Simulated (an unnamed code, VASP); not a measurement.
# Al32O47F (F_O) in two plane-wave programs, part 2 of 2

Wanted: the spread between two codes on one cell, functional and k mesh. Of the first pair: The structure shown is the start of the unnamed-code relaxation below; VASP solves that cell, so the two are compared at the walk's first step.

VASP 6.6.1 and the unnamed code.

So far. Step 3 (VASP: single point, HSE06, start cell, pair 1): The run ends at a pressure of -5.11 GPa, with forces up to 0.092 eV/Å.

## 6. VASP: single point, HSE06, relaxed atoms in a fixed cell, pair 2

Level of this step: HSE06; plane waves and PAW (Al, O, F) (VASP).

The same cell, functional and mesh now go to VASP, with its own data sets.

The run reads the wave functions of an earlier VASP run, which isn't shown here.

The input, INCAR:

```
SYSTEM = Al32O47F
PREC = Accurate
ENCUT = 520
EDIFF = 1E-06
NELM = 100
ISMEAR = 0
SIGMA = 0.01
LREAL = Auto
ALGO = Normal
LHFCALC = .TRUE.
AEXX = 0.25
GGA = PE
HFSCREEN = 0.208
LASPH = .TRUE.
NELECT = 384
NBANDS = 248
PRECFOCK = Fast
LORBIT = 11
LWAVE = .FALSE.
LCHARG = .FALSE.
ISIF = 2
```

The input, POSCAR:

```
Al32O47F
1.0
    4.7733053237      2.7558691136      8.6752450800
   -4.7733053274      2.7558691200      8.6752450800
    0.0000000037     -5.5117382336      8.6752450800
Al O F
32 47 1
Direct
    0.3231025430      0.3222398694      0.3224332285
    0.4116644400      0.4353641318      0.4211157957
    0.0739709692      0.0741113423      0.0738385572
    0.1807661093      0.1735515634      0.1740289199
    0.3245777895      0.3242412126      0.8220391566
    0.4266928032      0.4243648975      0.9263055686
    0.0743741956      0.0728515509      0.5745039734
    0.1760047641      0.1751922002      0.6768446228
    0.3238122732      0.8236031223      0.3250566502
    0.4259178636      0.9241538735      0.4275054737
    0.0759681530      0.5737673507      0.0726206552
    0.1744108066      0.6770755185      0.1759288229
    0.3240114935      0.8215040783      0.8251584758
    0.4248876355      0.9244787573      0.9284140024
    0.0696128504      0.5756672537      0.5761446103
    0.1764079904      0.6758576165      0.6755848313
    0.8387145196      0.3285803780      0.3143320418
    0.9272764167      0.4272629452      0.4274563042
    0.5740999473      0.0722707698      0.0777955013
    0.6758445708      0.1761049154      0.1767392658
    0.8244610961      0.3221907000      0.8255423001
    0.9265666865      0.4246395234      0.9260930514
    0.5700454648      0.0613814115      0.5815428368
    0.6803334949      0.1681533369      0.6883147622
    0.8236861565      0.8233906051      0.3253312762
    0.9258011701      0.9276570170      0.4254549611
    0.5744612766      0.5738947062      0.0732337545
    0.6759176830      0.6764624192      0.1758014674
    0.8254913242      0.8212821713      0.8252174163
    0.9263674662      0.9245376978      0.9281920954
    0.5745343889      0.5729569078      0.5735912583
    0.6762790123      0.6719006723      0.6774254039
    0.2222241939      0.0275259247      0.3753274986
    0.4718176231      0.1238374072      0.2793262423
    0.0330909775      0.3734290452      0.2211403170
    0.3780859768      0.2202690657      0.0259575303
    0.1251894798      0.2766394234      0.4730567503
    0.2784220083      0.4712306579      0.1246737993
    0.2232099320      0.0276575890      0.8750170691
    0.4761443898      0.1262081518      0.7714697642
    0.0281547658      0.3743686750      0.7221702489
    0.3777304949      0.2222521040      0.5278701312
    0.1262808190      0.2774249679      0.9714169365
    0.2793038032      0.4715415310      0.6228095274
    0.2172879822      0.5285558567      0.3762671284
    0.4711567792      0.6241823644      0.2787372355
    0.0266438249      0.8760013835      0.2230329824
    0.3741161881      0.7209609531      0.0298870524
    0.1240981407      0.7782792371      0.4722712057
    0.2784407747      0.9717998890      0.1253136699
    0.2237351347      0.5266631913      0.8736947901
    0.4723467611      0.6224638799      0.7783689774
    0.0271690276      0.8746791046      0.7220385846
    0.3753960025      0.7207595251      0.5283650964
    0.1251894798      0.7772570816      0.9724390921
    0.2787503021      0.9712264202      0.6257564059
    0.7190924671      0.0316190129      0.3776948815
    0.9710751565      0.1268866463      0.2781546426
    0.5265992375      0.3755409872      0.2237457033
    0.8749829572      0.2213310773      0.0289366485
    0.7792221805      0.4709589381      0.1255138093
    0.7230375800      0.0235169752      0.8805813899
    0.9716286576      0.1239397677      0.7784697535
    0.5312864926      0.3720012921      0.7180771608
    0.8726484647      0.2218260424      0.5274440696
    0.6251504845      0.2769761697      0.9727446270
    0.7785613366      0.4703699314      0.6258587665
    0.7237797222      0.5259504704      0.3741551864
    0.9719569514      0.6250223744      0.2784655158
    0.5281432121      0.8737401156      0.2231111715
    0.8762627715      0.7198091212      0.0287352206
    0.6252284752      0.7769515466      0.4727200040
    0.7780321986      0.9713271963      0.1272322938
    0.7222357476      0.5265850022      0.8759560581
    0.9719381850      0.6243825037      0.7778962846
    0.5273413796      0.8691147837      0.7261791984
    0.8722929828      0.7237386433      0.5294271079
    0.6251894798      0.7778299279      0.9718662457
    0.7742345698      0.9782264095      0.6234880218
    0.6251894798      0.2905876451      0.4591085286
```

The input, KPOINTS:

```
Automatic mesh
0
Gamma
1 1 1
0 0 0
```

PAW data sets: Al, O and F (PBE family, release 64).

The run is started by

```sh
export OMP_NUM_THREADS=4
mpirun -np 1 vasp_gam
```

Output:

```text
[... set-up lines as in an earlier step ...]
 entering main loop
       N       E                     dE             d eps       ncg     rms          rms(c)
DAV:   1    -0.726731287161E+03   -0.72673E+03   -0.17118E+01   600   0.868E+00    0.374E+01
DAV:   2    -0.726865108177E+03   -0.13382E+00   -0.57054E-01   640   0.162E+00    0.291E+01
DAV:   3    -0.726836438044E+03    0.28670E-01   -0.29268E-02   576   0.365E-01    0.188E+01
DAV:   4    -0.726827858157E+03    0.85799E-02   -0.56598E-03   568   0.161E-01    0.114E+01
[...]
DAV:  10    -0.726823396684E+03    0.86658E-05   -0.47216E-06   520   0.574E-03    0.442E-01
DAV:  11    -0.726823394929E+03    0.17546E-05   -0.18237E-06   392   0.393E-03    0.258E-01
DAV:  12    -0.726823395117E+03   -0.18758E-06   -0.83016E-07   344   0.263E-03
   1 F= -.72682340E+03 E0= -.72682340E+03  d E =-.198713E-48
```

Hardware: 1 × NVIDIA H100 80GB HBM3 (shared with other runs) with 1 MPI rank × 4 threads of AMD EPYC 7R13 (Zen 3), shared host.

OUTCAR, selected parts (step 6):

```text
  FREE ENERGIE OF THE ION-ELECTRON SYSTEM (eV)
  ---------------------------------------------------
  free  energy   TOTEN  =      -726.8233951171 eV

  energy  without entropy=     -726.8233951171  energy(sigma->0) =     -726.82339512
```

The run ends at a pressure of -5.12 GPa, with forces up to 0.037 eV/Å.

## 7. Side by side

Both answers:

| quantity | unnamed code | VASP | difference |
| --- | --- | --- | --- |
| gap on the k mesh (eV) | 7.905 | 7.891 | +0.014 |

The largest component of a force difference here is 29 meV/Å. A gap on the mesh is an upper bound, since the band edges may lie between its points. VASP's last cycles still show a density residual of 3e-02, so its state may not be settled. The cell carries a charge of +1 e against a uniform background, so its pressure also hangs on how the neutralising background is counted, and in a defect's cell a gap may be the spacing between its levels.

## 8. What came out

```yaml
r_m_s_force_difference_single_point_hse06_start_cell_pair_1: 11 meV/Å
difference_in_gap_on_the_k_mesh_single_point_hse06_relaxed_atoms_in_a_fixed_cell_pair_2: 0.014 eV
r_m_s_force_difference_single_point_hse06_relaxed_atoms_in_a_fixed_cell_pair_2: 11 meV/Å
```

**Reading.** The r.m.s. force difference is 11 meV/Å (single point, HSE06, start cell, pair 1), within the 12 meV/Å picked in this series as the mark of a large difference. Such differences can come from data sets, numerical settings and the points named under the comparisons, not from the functional's error against experiment.

[Lines on the potential files, build, host, timing and source positions are cut from VASP's logs without a mark.]

[Logs are printed without paths, hosts, clocks, repeated set-up lines and the standing remarks that a program may print on its own settings, such as how far it seeks lower states.]

[Hosts, paths, dates, database ids (printed as entryN), source tags and the programs' standing remarks are cut or masked in the printed files.]

[VASP runs that did not converge can be left out without a line of their own.]
